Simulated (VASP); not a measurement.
# LiBe (P2_1/m) in VASP: relaxation of cell and atoms with PBEsol

Aim: the relaxation of cell and atoms of LiBe with PBEsol.

Everything below comes from runs of VASP 6.6.1. Logs are shortened: lines on timing, memory, paths and dates and some standing lists are left out, and cuts for length are marked.

**1. The cell of the first run**

Symmetry: P2_1/m, No. 11, monoclinic system. The conventional cell has a = 2.296 Å, b = 3.613 Å, c = 5.528 Å, α = 90.00°, β = 94.17°, γ = 90.00°. Within 3.0 Å of Li (site symmetry m) lie 6 Li at 2.30 to 2.82 Å and 5 Be at 2.33 to 2.65 Å. Within 3.0 Å of Be (site symmetry m) lie 6 Be at 2.28 to 2.32 Å and 5 Li at 2.33 to 2.65 Å.

**2. Relaxation of cell and atoms, PBEsol**

File INCAR:

```
ALGO = Normal
EDIFF = 1E-6
EDIFFG = -0.02
ENCUT = 600
GGA = PS
IBRION = 2
ISIF = 3
ISMEAR = 0
LASPH = T
LCHARG = F
LREAL = F
LWAVE = F
NELM = 100
NSW = 80
PREC = Accurate
SIGMA = 0.02
```

File KPOINTS:

```
k-points
0
Gamma
  9 6 4
```

File POSCAR:

```
LiBe
1.0
    2.2959860000      0.0000000000      0.0000000000
    0.0000000000      3.6127730000      0.0000000000
   -0.4017428810      0.0000000000      5.5135258851
Li Be
2 2
Direct
    0.7368480000      0.2500000000      0.1548580000
    0.2631520000      0.7500000000      0.8451420000
    0.7564180000      0.2500000000      0.5761720000
    0.2435820000      0.7500000000      0.4238280000
```

Potentials or basis: VASP PAW PBE potentials, release 64 (Li_sv, Be).

Started as:

```
$ cat potpaw_PBE.64/Li_sv/POTCAR potpaw_PBE.64/Be/POTCAR > POTCAR
$ mpirun -np 1 vasp_std > vasp.out
```

OUTCAR:

```text
EDIFF = 1E-6
   EDIFFG = -0.02
   ENCUT = 600
   GGA = PS
   IBRION = 2
   ISIF = 3
   ISMEAR = 0
   LASPH = T
   LREAL = F
   NELM = 100
   NSW = 80
   PREC = Accurate

 ion  position               nearest neighbor table
   1  0.737  0.250  0.155-   3 2.33
   2  0.263  0.750  0.845-   4 2.33
   3  0.756  0.250  0.576-   4 2.28   4 2.28   4 2.32   4 2.32   1 2.33
   4  0.244  0.750  0.424-   3 2.28   3 2.28   3 2.32   3 2.32   2 2.33

  LATTYP: Found a simple monoclinic cell.
 ALAT       =     2.2959860000
 B/A-ratio  =     1.5735169988
 C/A-ratio  =     2.4077424688
 COS(beta)  =    -0.0726723026

  Lattice vectors:

 A1 = (   2.2959860000,   0.0000000000,   0.0000000000)
 A2 = (   0.0000000000,   3.6127730000,   0.0000000000)
 A3 = (  -0.4017428810,   0.0000000000,   5.5135258851)

Analysis of symmetry for initial positions (statically):
=====================================================================
 Subroutine PRICEL returns:
 Original cell was already a primitive cell.

 Routine SETGRP: Setting up the symmetry group for a
 simple monoclinic supercell.

 Subroutine GETGRP returns: Found  4 space group operations
 (whereof  2 operations were pure point group operations)
 out of a pool of  4 trial point group operations.

The static configuration has the point symmetry S_2 .
 The point group associated with its full space group is C_2h.

Analysis of symmetry for dynamics (positions and initial velocities):
=====================================================================
 Subroutine PRICEL returns:
 Original cell was already a primitive cell.

 Routine SETGRP: Setting up the symmetry group for a
 simple monoclinic supercell.

 Subroutine GETGRP returns: Found  4 space group operations
 (whereof  2 operations were pure point group operations)
 out of a pool of  4 trial point group operations.

The dynamic configuration has the point symmetry S_2 .
 The point group associated with its full space group is C_2h.

 Subroutine INISYM returns: Found  4 space group operations
 (whereof  2 operations are pure point group operations),
 and found     1 'primitive' translations

----------------------------------------------------------------------------------------

                                     Primitive cell

  volume of cell :      45.7340

  direct lattice vectors                    reciprocal lattice vectors
     2.295986000  0.000000000  0.000000000     0.435542725  0.000000000  0.031735806
     0.000000000  3.612773000  0.000000000     0.000000000  0.276795691  0.000000000
    -0.401742881  0.000000000  5.513525885     0.000000000  0.000000000  0.181372142

  length of vectors
     2.295986000  3.612773000  5.528143000     0.436697409  0.276795691  0.181372142

  position of ions in fractional coordinates (direct lattice)
     0.736848000  0.250000000  0.154858000
     0.263152000  0.750000000  0.845142000
     0.756418000  0.250000000  0.576172000
     0.243582000  0.750000000  0.423828000

  ion indices of the primitive-cell ions
   primitive index   ion index
                 1           1
                 2           2
                 3           3
                 4           4

----------------------------------------------------------------------------------------

 KPOINTS: k-points

Automatic generation of k-mesh.
 Grid dimensions read from file:
 generate k-points for:    9    6    4

 Generating k-lattice:

  Cartesian coordinates                     Fractional coordinates (reciprocal lattice)
     0.048393636  0.000000000  0.003526201     0.111111111  0.000000000  0.000000000
     0.000000000  0.046132615  0.000000000     0.000000000  0.166666667  0.000000000
     0.000000000  0.000000000  0.045343036     0.000000000  0.000000000  0.250000000

  Length of vectors
     0.048521934  0.046132615  0.045343036

  Shift w.r.t. Gamma in fractional coordinates (k-lattice)
     0.000000000  0.000000000  0.000000000

 Subroutine IBZKPT returns following result:
 ===========================================

 Found     76 irreducible k-points:

 Following reciprocal coordinates:
            Coordinates               Weight
  0.000000  0.000000  0.000000      1.000000
  0.111111  0.000000  0.000000      2.000000
  0.222222  0.000000  0.000000      2.000000
  0.333333  0.000000  0.000000      2.000000
  0.444444  0.000000  0.000000      2.000000
  0.000000  0.166667  0.000000      2.000000
[... 16 lines left out ...]
  0.222222  0.000000  0.250000      2.000000
  0.333333  0.000000  0.250000      2.000000
 [... further k-points ...]
   k-points           NKPTS =     76   k-points in BZ     NKDIM =     76   number of bands    NBANDS=      9
   number of dos      NEDOS =    301   number of ions     NIONS =      4
   total plane-waves  NPLWV =  25920
   dimension x,y,z NGX =    18 NGY =   30 NGZ =   48
   dimension x,y,z NGXF=    36 NGYF=   60 NGZF=   96
   ions per type =               2   2
   NGX,Y,Z   is equivalent  to a cutoff of  13.03, 13.80, 14.43 a.u.
   NGXF,Y,Z  is equivalent  to a cutoff of  26.07, 27.61, 28.87 a.u.
 SYSTEM =  unknown system
   PREC   = accura    normal or accurate (medium, high low for compatibility)
   ISTART =      0    job   : 0-new  1-cont  2-samecut
   ICHARG =      2    charge: 1-file 2-atom 10-const
   ISPIN  =      1    spin polarized calculation?
   LNONCOLLINEAR =      F non collinear calculations
   LSORBIT =      F    spin-orbit coupling
   LASPH  =      T    aspherical Exc in radial PAW
   ENCUT  =  600.0 eV  44.10 Ry    6.64 a.u.   4.59  7.22 11.04*2*pi/ulx,y,z
   NELM   =    100;   NELMIN=  2; NELMDL= -5     # of ELM steps
   EDIFF  = 0.1E-05   stopping-criterion for ELM
   LREAL  =      F    real-space projection
   EDIFFG = -.2E-01   stopping-criterion for IOM
   NSW    =     80    number of steps for IOM
   IBRION =      2    ionic relax: 0-MD 1-quasi-New 2-CG
   NFREE  =      1    steps in history (QN), initial steepest desc. (CG)
   ISIF   =      3    stress and relaxation
   ISYM   =      2    0-nonsym 1-usesym 2-fastsym
   POTIM  = 0.5000    time-step for ionic-motion
   TEBEG  =    0.0;   TEEND  =   0.0 temperature during run
   PSTRESS=    0.0 pullay stress
   NELECT =      10.0000    total number of electrons
   NUPDOWN=      -1.0000    fix difference up-down
   EMIN   =  10.00;   EMAX   =-10.00  energy-range for DOS
   EFERMI =   0.00;   METHOD = LEGACY
   ISMEAR =     0;   SIGMA  =   0.02  broadening in eV -4-tet -1-fermi 0-gaus
   EFERMI_NEDOS =   21; number of points for ismear=-14 and -15
   IALGO  =     38    algorithm
   IMIX   =      4    mixing-type and parameters
     AMIX     =   0.40;   BMIX     =  1.00
     AMIX_MAG =   1.60;   BMIX_MAG =  1.00
  volume/ion in A,a.u.               =      11.43        77.16
  Fermi-wavevector in a.u.,A,eV,Ry     =   0.986268  1.863777 13.234728  0.972725
  Thomas-Fermi vector in A             =   2.117637
   LORBIT       =      0    0 simple, 1 ext, 2 COOP (PROOUT), +10 PAW based schemes
   GGA     = PS    functional components
   LHFCALC =     F    Hartree Fock is set to
   AEXX    =    0.0000 exact exchange contribution
   IVDW    =     0    specifies the selected vdW correction
   LEPSILON=     F    determine dielectric tensor
   LRPA    =     F    only Hartree local field effects (RPA)
 conjugate gradient relaxation of ions
 non-spin polarized calculation
 Gauss-broadening in eV      SIGMA  =   0.02
  energy-cutoff  :      600.00
  volume of cell :       45.73
 maximum number of plane-waves:      1545
   NGX =  9   NGY = 15   NGZ = 23

--------------------------------------- Ionic step        1  -------------------------------------------

 number of electron      10.0000000 magnetization

 number of electron       9.9999989 magnetization

 Free energy of the ion-electron system (eV)
  ---------------------------------------------------
  ext. energy  EPLUGINS =         0.00000000
  ---------------------------------------------------
  free energy    TOTEN  =       -11.27326524 eV

  energy without entropy =      -11.27292164  energy(sigma->0) =      -11.27309344

------------------------ aborting loop because EDIFF is reached ----------------------------------------

  FORCE on cell =-STRESS in cart. coord.  units (eV):
  Direction    XX          YY          ZZ          XY          YZ          ZX
  --------------------------------------------------------------------------------------
  -------------------------------------------------------------------------------------
  Total       -0.3199074     -0.1695102     -0.0800688      0.0000000      0.0000000      0.1436594
  in kB      -11.2071583     -5.9383676     -2.8050104      0.0000000      0.0000000      5.0327483
  external PRESSURE =      -6.6501788 kB  Pullay stress =       0.0000000 kB
[... 175 lines left out ...]
  energy  without entropy=      -11.2764401571  energy(sigma->0) =      -11.27652442

--------------------------------------- Ionic step        6  -------------------------------------------

 number of electron       9.9999988 magnetization

 Free energy of the ion-electron system (eV)
  ---------------------------------------------------
  ext. energy  EPLUGINS =         0.00000000
  ---------------------------------------------------
  free energy    TOTEN  =       -11.27760398 eV

  energy without entropy =      -11.27743753  energy(sigma->0) =      -11.27752075

 E-fermi :   3.2395     XC(G=0):  -8.9603

 val. band max:        3.2299419794   @ k =  -0.2222   0.3333   0.2500
 cond. band min:       3.3253157372   @ k =   0.3333   0.0000   0.0000
 fundamental gap:      0.0953737579
 Fermi energy:         3.2394807150

 k-point     1 :       0.0000    0.0000    0.0000
  band No.  band energies     occupation
      1     -42.3143      2.00000
      2     -42.2692      2.00000
      3      -4.3623      2.00000
      4       0.1387      2.00000
      5       1.0217      2.00000
      6       2.4649      2.00000
      7       7.6574      0.00000
      8       8.9230      0.00000
      9       9.1684      0.00000
[... 265 lines left out ...]
 k-point    24 :       0.3333    0.0000    0.2500
  band No.  band energies     occupation
      1     -42.2126      2.00000
      2     -42.1888      2.00000
      3      -1.9763      2.00000
      4       1.4950      2.00000
      5       4.4017      0.00000
      6       5.3380      0.00000
      7       5.6710      0.00000
      8       9.1475      0.00000
      9      10.1968      0.00000

 [... further k-points ...]

------------------------ aborting loop because EDIFF is reached ----------------------------------------

  FORCE on cell =-STRESS in cart. coord.  units (eV):
  Direction    XX          YY          ZZ          XY          YZ          ZX
  --------------------------------------------------------------------------------------
  -------------------------------------------------------------------------------------
  Total        0.0394541     -0.0061998      0.0424354      0.0000000      0.0000000      0.0305812
  in kB        1.3980409     -0.2196891      1.5036823      0.0000000      0.0000000      1.0836331
  external PRESSURE =       0.8940113 kB  Pullay stress =       0.0000000 kB
[... 19 lines left out ...]
  FREE ENERGIE OF THE ION-ELECTRON SYSTEM (eV)
  ---------------------------------------------------
  free  energy   TOTEN  =       -11.2776039781 eV

  energy  without entropy=      -11.2774375317  energy(sigma->0) =      -11.27752075

 reached required accuracy - stopping structural energy minimisation
```

It took 80 s on 1 thread of AMD EPYC 7R43 (Zen 3), shared host; peak memory 0.15 GiB.

What came out:

```
Free energy                            : -11.2776 eV
Relaxed volume                         : 11.30 Å³/atom
Relaxed cell                           : a = 2.279 Å, b = 3.595 Å, c = 5.526 Å, α = 90.00°, β = 92.74°, γ = 90.00°
Space group after relaxing (to 0.05 Å) : P2_1/m (No. 11)
Energy gained by relaxing              : 1.1 meV/atom
Ionic steps                            : 6
Pressure after relaxing                : 0.1 GPa
Largest force after relaxing           : 0.014 eV/Å
Band gap on the k mesh                 : zero (band 5 reaches 6.32 eV, above the bottom of band 6 at 0.76 eV)
```

Forces on the atoms (eV/Å):
```
Li  -0.001  0.000  0.002
Li   0.001  0.000 -0.002
Be  -0.013  0.000 -0.005
Be   0.013  0.000  0.005
```

Stress tensor (GPa, compression positive):
```
 0.14  0.00  0.11
 0.00 -0.02  0.00
 0.11  0.00  0.15
```

The path:
```
step  energy change (eV)  largest force (eV/Å)  pressure (GPa)  volume (Å³)
   1              0.0000                0.0353           -0.67        45.73
   2             -0.0019                0.0268           -0.28        45.42
   3             -0.0028                0.0165            0.13        45.10
   4             -0.0028                0.0143            0.21        45.03
   5             -0.0033                0.0110            0.18        45.08
   6             -0.0043                0.0140            0.09        45.22
```

Final structure:
```
Li Be
1.0
     2.27838    0.00000    0.02789
     0.00000    3.59486    0.00000
    -0.33143    0.00000    5.51641
Li Be
2 2
Direct
  0.73688 0.25000 0.15647
  0.26312 0.75000 0.84353
  0.75579 0.25000 0.57528
  0.24421 0.75000 0.42472
```

Caveat: the cutoff is under 1.25 times the usual one of these potentials, so pressure, stress and relaxed cells hold a basis-set (Pulay) error; the PAW data sets were made with another functional, which shifts forces and pressure a little.
